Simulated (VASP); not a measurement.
# KCaF3 (R3m) in VASP: a series of runs

One crystal, KCaF3, is run at these levels: LDA; tasks: single point.

All numbers are computed with VASP 6.6.1; they aren't measurements. Logs are shortened: lines on timing, memory, paths and dates and some standing lists are left out, and cuts for length are marked.

## (1) The cell of the first run

Symmetry: R3m, No. 160, trigonal system. Conventional cell: a = 6.338 Å, b = 6.338 Å, c = 7.763 Å, α = 90.00°, β = 90.00°, γ = 120.00°. Around K (site symmetry 3m) lie 12 F at 3.15 to 3.19 Å. Ca (site symmetry 3m) is surrounded by 6 F at 2.23 to 2.26 Å. Around F (site symmetry m) lie 2 Ca at 2.23 to 2.26 Å.

The cell comes from a database or a generator and needn't be the stable form of this composition.

## (2) Single point, LDA (all F atoms moved +0.025 Å, as atom 3 along Cartesian [1 1 1])

INCAR reads:

```
SYSTEM = KCaF3
PREC = Accurate
ENCUT = 520
EDIFF = 1E-7
ISMEAR = 0
SIGMA = 0.05
LREAL = .False.
LASPH = .True.
NELM = 100
ALGO = Normal
ISIF = 2
LWAVE = .False.
LCHARG = .True.
LELF = .True.
LVHAR = .True.
NBANDS = 28
```

KPOINTS reads:

```
regular mesh
0
Gamma
  6 6 6
  0 0 0
```

POSCAR reads:

```
KCaF3
1.0
    4.4817260000      0.0000000000      0.0000000000
    0.0000000000      4.4817260000      0.0000000000
    0.0000000000      0.0000000000      4.4817260000
K Ca F
1 1 3
Direct
    0.5000000000      0.5000000000      0.5000000000
    0.0000000000      0.0000000000      0.0000000000
    0.0032205799      0.5032205799      0.0032205799
    0.0032205799      0.0032205799      0.5032205799
    0.5032205799      0.0032205799      0.0032205799
```

Potentials or basis: VASP PAW LDA potentials, release 64 (K_sv, Ca_sv, F).

Run with:

```
cat potpaw_LDA.64/K_sv/POTCAR potpaw_LDA.64/Ca_sv/POTCAR potpaw_LDA.64/F/POTCAR > POTCAR
mpirun -np 1 vasp_std > vasp.out
```

OUTCAR:

```text
SYSTEM = KCaF3
   PREC = Accurate
   ENCUT = 520
   EDIFF = 1E-7
   ISMEAR = 0
   LREAL = .False.
   LASPH = .True.
   NELM = 100
   ISIF = 2

 ion  position               nearest neighbor table
   1  0.500  0.500  0.500-
   2  0.000  0.000  0.000-   3 2.23   5 2.23   4 2.23   3 2.26   5 2.26   4 2.26
   3  0.003  0.503  0.003-   2 2.23   2 2.26
   4  0.003  0.003  0.503-   2 2.23   2 2.26
   5  0.503  0.003  0.003-   2 2.23   2 2.26

  LATTYP: Found a simple cubic cell.
 ALAT       =     4.4817260000

  Lattice vectors:

 A1 = (   4.4817260000,   0.0000000000,   0.0000000000)
 A2 = (   0.0000000000,   4.4817260000,   0.0000000000)
 A3 = (   0.0000000000,   0.0000000000,   4.4817260000)

Analysis of symmetry for initial positions (statically):
=====================================================================
 Subroutine PRICEL returns:
 Original cell was already a primitive cell.

 Routine SETGRP: Setting up the symmetry group for a
 simple cubic supercell.

 Subroutine GETGRP returns: Found  6 space group operations
 (whereof  6 operations were pure point group operations)
 out of a pool of 48 trial point group operations.

The static configuration has the point symmetry C_3v.

Analysis of symmetry for dynamics (positions and initial velocities):
=====================================================================
 Subroutine PRICEL returns:
 Original cell was already a primitive cell.

 Routine SETGRP: Setting up the symmetry group for a
 simple cubic supercell.

 Subroutine GETGRP returns: Found  6 space group operations
 (whereof  6 operations were pure point group operations)
 out of a pool of 48 trial point group operations.

The dynamic configuration has the point symmetry C_3v.

 Subroutine INISYM returns: Found  6 space group operations
 (whereof  6 operations are pure point group operations),
 and found     1 'primitive' translations

----------------------------------------------------------------------------------------

                                     Primitive cell

  volume of cell :      90.0194

  direct lattice vectors                    reciprocal lattice vectors
     4.481726000  0.000000000  0.000000000     0.223128322  0.000000000  0.000000000
     0.000000000  4.481726000  0.000000000     0.000000000  0.223128322  0.000000000
     0.000000000  0.000000000  4.481726000     0.000000000  0.000000000  0.223128322
[... 91 lines left out ...]
   LREAL  =      F    real-space projection
   EDIFFG = 0.1E-05   stopping-criterion for IOM
   NSW    =      0    number of steps for IOM
   IBRION =     -1    ionic relax: 0-MD 1-quasi-New 2-CG
   NFREE  =      0    steps in history (QN), initial steepest desc. (CG)
   ISIF   =      2    stress and relaxation
   ISYM   =      2    0-nonsym 1-usesym 2-fastsym
   POTIM  = 0.5000    time-step for ionic-motion
   TEBEG  =    0.0;   TEEND  =   0.0 temperature during run
   PSTRESS=    0.0 pullay stress
   NELECT =      40.0000    total number of electrons
   NUPDOWN=      -1.0000    fix difference up-down
   EMIN   =  10.00;   EMAX   =-10.00  energy-range for DOS
   EFERMI =   0.00;   METHOD = LEGACY
   ISMEAR =     0;   SIGMA  =   0.05  broadening in eV -4-tet -1-fermi 0-gaus
   EFERMI_NEDOS =   21; number of points for ismear=-14 and -15
   IALGO  =     38    algorithm
   IMIX   =      4    mixing-type and parameters
     AMIX     =   0.40;   BMIX     =  1.00
     AMIX_MAG =   1.60;   BMIX_MAG =  1.00
  volume/ion in A,a.u.               =      18.00       121.50
  Fermi-wavevector in a.u.,A,eV,Ry     =   1.249250  2.360741 21.233616  1.560627
  Thomas-Fermi vector in A             =   2.383300
   LORBIT       =      0    0 simple, 1 ext, 2 COOP (PROOUT), +10 PAW based schemes
   GGA     = CA    functional components
   LHFCALC =     F    Hartree Fock is set to
   AEXX    =    0.0000 exact exchange contribution
   IVDW    =     0    specifies the selected vdW correction
   LEPSILON=     F    determine dielectric tensor
   LRPA    =     F    only Hartree local field effects (RPA)
 non-spin polarized calculation
 Gauss-broadening in eV      SIGMA  =   0.05
  energy-cutoff  :      520.00
  volume of cell :       90.02
 maximum number of plane-waves:      2469
 NGX is ok and might be reduce to    36
   NGX = 17   NGY = 17   NGZ = 17

 number of electron      39.9999997 magnetization

 Free energy of the ion-electron system (eV)
  ---------------------------------------------------
  ext. energy  EPLUGINS =         0.00000000
  ---------------------------------------------------
  free energy    TOTEN  =       -27.61808376 eV

  energy without entropy =      -27.61808376  energy(sigma->0) =      -27.61808376

 E-fermi :  -2.7269     XC(G=0):  -9.1377

 val. band max:       -2.9885118519   @ k =   0.5000   0.5000   0.5000
 cond. band min:       2.8027756630   @ k =   0.0000   0.0000   0.0000
 fundamental gap:      5.7912875149
 Fermi energy:        -2.7269278019

 k-point     1 :       0.0000    0.0000    0.0000
  band No.  band energies     occupation
      1     -37.9088      2.00000
      2     -29.1862      2.00000
      3     -21.7638      2.00000
      4     -21.6464      2.00000
      5     -21.6464      2.00000
      6     -19.3688      2.00000
[... 733 lines left out ...]
     27       7.8169      0.00000
     28       8.7683      0.00000

 [... further k-points ...]

------------------------ aborting loop because EDIFF is reached ----------------------------------------

  FORCE on cell =-STRESS in cart. coord.  units (eV):
  Direction    XX          YY          ZZ          XY          YZ          ZX
  --------------------------------------------------------------------------------------
  -------------------------------------------------------------------------------------
  Total       -2.8659955     -2.8659955     -2.8659955     -0.0017593     -0.0017593     -0.0017593
  in kB      -51.0093953    -51.0093953    -51.0093953     -0.0313127     -0.0313127     -0.0313127
  external PRESSURE =     -51.0093953 kB  Pullay stress =       0.0000000 kB

 VOLUME and BASIS-vectors are now :
 -----------------------------------------------------------------------------
  energy-cutoff  :      520.00
  volume of cell :       90.02
      direct lattice vectors                 reciprocal lattice vectors
     4.481726000  0.000000000  0.000000000     0.223128322  0.000000000  0.000000000
     0.000000000  4.481726000  0.000000000     0.000000000  0.223128322  0.000000000
     0.000000000  0.000000000  4.481726000     0.000000000  0.000000000  0.223128322

 POSITION                                       TOTAL-FORCE (eV/Angst)
 -----------------------------------------------------------------------------------
      2.24086      2.24086      2.24086        -0.013941     -0.013941     -0.013941
      0.00000      0.00000      0.00000         0.097186      0.097186      0.097186
      0.01443      2.25530      0.01443        -0.000807     -0.081631     -0.000807
      0.01443      0.01443      2.25530        -0.000807     -0.000807     -0.081631
      2.25530      0.01443      0.01443        -0.081631     -0.000807     -0.000807
 -----------------------------------------------------------------------------------
    total drift:                               -0.000546     -0.000546     -0.000552

  FREE ENERGIE OF THE ION-ELECTRON SYSTEM (eV)
  ---------------------------------------------------
  free  energy   TOTEN  =       -27.6180837600 eV

  energy  without entropy=      -27.6180837600  energy(sigma->0) =      -27.61808376
```

stdout:

```text
POSCAR found type information on POSCAR K CaF
 POSCAR found :  3 types and       5 ions
 scaLAPACK will be used
 LDA part: xc-table for (Slater(with rela. corr.)+CA(PZ))
 , standard interpolation
 POSCAR, INCAR and KPOINTS ok, starting setup
 FFT: planning ... GRIDC
 FFT: planning ... GRID_SOFT
 FFT: planning ... GRID
 WAVECAR not read
 entering main loop
```

Run time: 58 s. Hardware: 1 thread of Intel Xeon Platinum 8259CL at 2.50GHz (Skylake/Cascade Lake), shared host; peak memory 0.22 GiB.

Results:

```
Free energy            : -27.6181 eV
Pressure               : -5.1 GPa
Largest force          : 0.168 eV/Å
Band gap on the k mesh : 5.79 eV, indirect (least direct gap 5.97 eV)
```

Forces in eV/Å, atoms in the order of the input:
```
K   -0.014 -0.014 -0.014
Ca   0.097  0.097  0.097
F   -0.001 -0.082 -0.001
F   -0.001 -0.001 -0.082
F   -0.082 -0.001 -0.001
```

Levels at points of the mesh, in eV from the valence-band top:
```
           k point  band 16  band 17  band 18  band 19  band 20  band 21  band 22  band 23  band 24  band 25
(0.00, 0.00, 0.00)    -0.39    -0.39    -0.18    -0.18    -0.18     5.79     8.69     8.69     8.69     8.86
(0.50, 0.00, 0.00)    -0.64    -0.64    -0.52    -0.24    -0.24     7.89     8.49     9.06     9.49     9.49
(0.50, 0.50, 0.00)    -0.70    -0.58    -0.58    -0.48    -0.01     8.91     9.25     9.28     9.28    10.19
(0.50, 0.50, 0.50)    -1.30    -1.30     0.00     0.00     0.00     9.48     9.48     9.48     9.85     9.85
```

## (3) Single point, LDA (all F atoms moved +0.062 Å, as atom 3 along Cartesian [1 1 1])

INCAR reads:

```
SYSTEM = KCaF3
  PREC = Accurate
  ENCUT = 520
  EDIFF = 1E-7
  ISMEAR = 0
  SIGMA = 0.05
  LREAL = .False.
  LASPH = .True.
  NELM = 100
  ALGO = Fast
  ISIF = 2
  LWAVE = .False.
  LCHARG = .False.
  NBANDS = 28
```

KPOINTS reads:

```
Automatic mesh
0
Gamma
  6 6 6
  0 0 0
```

POSCAR reads:

```
KCaF3
1.0
    4.4817260000      0.0000000000      0.0000000000
    0.0000000000      4.4817260000      0.0000000000
    0.0000000000      0.0000000000      4.4817260000
K Ca F
1 1 3
Direct
    0.5000000000      0.5000000000      0.5000000000
    0.0000000000      0.0000000000      0.0000000000
    0.0080514498      0.5080514498      0.0080514498
    0.0080514498      0.0080514498      0.5080514498
    0.5080514498      0.0080514498      0.0080514498
```

Potentials or basis: VASP PAW LDA potentials, release 64 (K_sv, Ca_sv, F).

Run with:

```
cat potpaw_LDA.64/K_sv/POTCAR potpaw_LDA.64/Ca_sv/POTCAR potpaw_LDA.64/F/POTCAR > POTCAR
mpirun -np 1 vasp_std > vasp.out
```

Wall time 2.6 min (1 thread of Intel Xeon Platinum 8259CL at 2.50GHz (Skylake/Cascade Lake), shared host); peak memory 0.22 GiB.

Results (log left out):

| Property | Result |
| --- | --- |
| Free energy | -27.6087 eV |
| Pressure | -5.0 GPa |
| Largest force | 0.421 eV/Å |
| Band gap on the k mesh | 5.82 eV, indirect (least direct gap 6.00 eV) |

Forces in eV/Å, atoms in the order of the input:
```
K   -0.035 -0.035 -0.035
Ca   0.243  0.243  0.243
F   -0.002 -0.205 -0.002
F   -0.002 -0.002 -0.205
F   -0.205 -0.002 -0.002
```

Levels at points of the mesh, in eV from the valence-band top:
```csv
k point,band 17,band 18,band 19,band 20,band 21,band 22,band 23,band 24
"(0.00, 0.00, 0.00)",-0.39,-0.18,-0.18,-0.18,5.82,8.70,8.70,8.70
"(0.50, 0.00, 0.00)",-0.64,-0.52,-0.25,-0.25,7.89,8.49,9.08,9.50
"(0.50, 0.50, 0.00)",-0.58,-0.58,-0.48,-0.01,8.91,9.24,9.29,9.29
"(0.50, 0.50, 0.50)",-1.30,0.00,0.00,0.00,9.47,9.48,9.48,9.84
```

A k mesh can miss the band edges.

## (4) Single point, LDA (all F atoms moved -0.050 Å, as atom 3 along Cartesian [1 1 1])

INCAR reads:

```
SYSTEM = KCaF3
PREC = Accurate
ENCUT = 520
EDIFF = 1E-7
ISMEAR = 0
SIGMA = 0.05
LREAL = .FALSE.
LASPH = .TRUE.
NELM = 100
ALGO = Fast
ISIF = 2
LWAVE = .FALSE.
LCHARG = .FALSE.
GGA = CA
NBANDS = 28
```

KPOINTS reads:

```
regular mesh
0
G
  6 6 6
  0 0 0
```

POSCAR reads:

```
KCaF3
1.0
    4.4817260000      0.0000000000      0.0000000000
    0.0000000000      4.4817260000      0.0000000000
    0.0000000000      0.0000000000      4.4817260000
K Ca F
1 1 3
Direct
    0.5000000000      0.5000000000      0.5000000000
    0.0000000000      0.0000000000      0.0000000000
   -0.0064411598      0.4935588402     -0.0064411598
   -0.0064411598     -0.0064411598      0.4935588402
    0.4935588402     -0.0064411598     -0.0064411598
```

Run with:

```
cat potpaw_LDA.64/K_sv/POTCAR potpaw_LDA.64/Ca_sv/POTCAR potpaw_LDA.64/F/POTCAR > POTCAR
mpirun -np 1 vasp_std > vasp.out
```

Wall time 2.5 min (1 thread of Intel Xeon Platinum 8259CL at 2.50GHz (Skylake/Cascade Lake), shared host); peak memory 0.23 GiB.

The run converged. Its results:

* Free energy: -27.6127 eV
* Pressure: -5.1 GPa
* Largest force: 0.336 eV/Å
* Band gap on the k mesh: 5.82 eV, indirect (least direct gap 6.00 eV)

Forces in eV/Å, atoms in the order of the input:
```
K    0.028  0.028  0.028
Ca  -0.194 -0.194 -0.194
F    0.001  0.163  0.001
F    0.001  0.001  0.163
F    0.163  0.001  0.001
```

Levels at points of the mesh, in eV from the valence-band top:
```
           k point  band 17  band 18  band 19  band 20  band 21  band 22  band 23  band 24
(0.00, 0.00, 0.00)    -0.39    -0.18    -0.18    -0.18     5.82     8.69     8.69     8.70
(0.50, 0.00, 0.00)    -0.64    -0.52    -0.25    -0.24     7.89     8.49     9.07     9.50
(0.50, 0.50, 0.00)    -0.58    -0.58    -0.48    -0.01     8.91     9.25     9.29     9.29
(0.50, 0.50, 0.50)    -1.30     0.00     0.00     0.00     9.48     9.48     9.48     9.84
```

A k mesh can miss the band edges.

## (5) Single point, LDA (all F atoms moved -0.100 Å, as atom 3 along Cartesian [1 1 1])

INCAR reads:

```
SYSTEM = KCaF3
ALGO = Normal
EDIFF = 1E-6
ENCUT = 520
ISIF = 2
ISMEAR = 0
LASPH = .True.
LCHARG = .False.
LREAL = .False.
LWAVE = .False.
NBANDS = 28
NELM = 100
PREC = Accurate
SIGMA = 0.05
```

KPOINTS reads:

```
k-points
0
Gamma
  6 6 6
  0 0 0
```

POSCAR reads:

```
KCaF3
1.0
    4.4817260000      0.0000000000      0.0000000000
    0.0000000000      4.4817260000      0.0000000000
    0.0000000000      0.0000000000      4.4817260000
K Ca F
1 1 3
Direct
    0.5000000000      0.5000000000      0.5000000000
    0.0000000000      0.0000000000      0.0000000000
   -0.0128823197      0.4871176803     -0.0128823197
   -0.0128823197     -0.0128823197      0.4871176803
    0.4871176803     -0.0128823197     -0.0128823197
```

Run with:

```
cat potpaw_LDA.64/K_sv/POTCAR potpaw_LDA.64/Ca_sv/POTCAR potpaw_LDA.64/F/POTCAR > POTCAR
mpirun -np 1 vasp_std > vasp.out
```

Run time: 49 s. Hardware: 1 thread of Intel Xeon Platinum 8259CL at 2.50GHz (Skylake/Cascade Lake), shared host; peak memory 0.22 GiB.

It converged, with:

* Free energy: -27.5911 eV
* Pressure: -4.9 GPa
* Largest force: 0.674 eV/Å
* Band gap on the k mesh: 5.79 eV, indirect (least direct gap 5.97 eV)

Forces on the atoms (eV/Å):
```
K    0.056  0.056  0.056
Ca  -0.389 -0.389 -0.389
F    0.002  0.330  0.002
F    0.002  0.002  0.330
F    0.330  0.002  0.002
```

Stress tensor (GPa, compression positive):
```
-4.86 -0.05 -0.05
-0.05 -4.86 -0.05
-0.05 -0.05 -4.86
```

Levels at points of the mesh, in eV from the valence-band top:
```tsv
k point	band 17	band 18	band 19	band 20	band 21	band 22	band 23	band 24
(0.00, 0.00, 0.00)	-0.39	-0.18	-0.18	-0.18	5.79	8.73	8.73	8.73
(0.50, 0.00, 0.00)	-0.63	-0.52	-0.25	-0.25	7.89	8.50	9.11	9.51
(0.50, 0.50, 0.00)	-0.58	-0.58	-0.47	-0.01	8.91	9.23	9.30	9.31
(0.50, 0.50, 0.50)	-1.29	0.00	0.00	0.00	9.45	9.48	9.48	9.82
```

A k mesh can miss the band edges.

## (6) Overview

| cell | gap on the mesh (eV) | pressure (GPa) | largest force (eV/Å) |
| --- | --- | --- | --- |
| all F atoms moved +0.025 Å, as atom 3 along Cartesian [1 1 1] | 5.79 | -5.1 | 0.17 |
| all F atoms moved +0.062 Å, as atom 3 along Cartesian [1 1 1] | 5.82 | -5.0 | 0.42 |
| all F atoms moved -0.050 Å, as atom 3 along Cartesian [1 1 1] | 5.82 | -5.1 | 0.34 |
| all F atoms moved -0.100 Å, as atom 3 along Cartesian [1 1 1] | 5.79 | -4.9 | 0.67 |

Alike in all rows: task single point; level LDA; potentials or basis VASP PAW LDA potentials, release 64 (K_sv, Ca_sv, F); no spin polarisation; k mesh 6 × 6 × 6; cutoff (eV) 520; smearing gaussian 0.05 eV.

Total energies depend on the potentials used, so only differences within one code and one set of settings carry meaning.
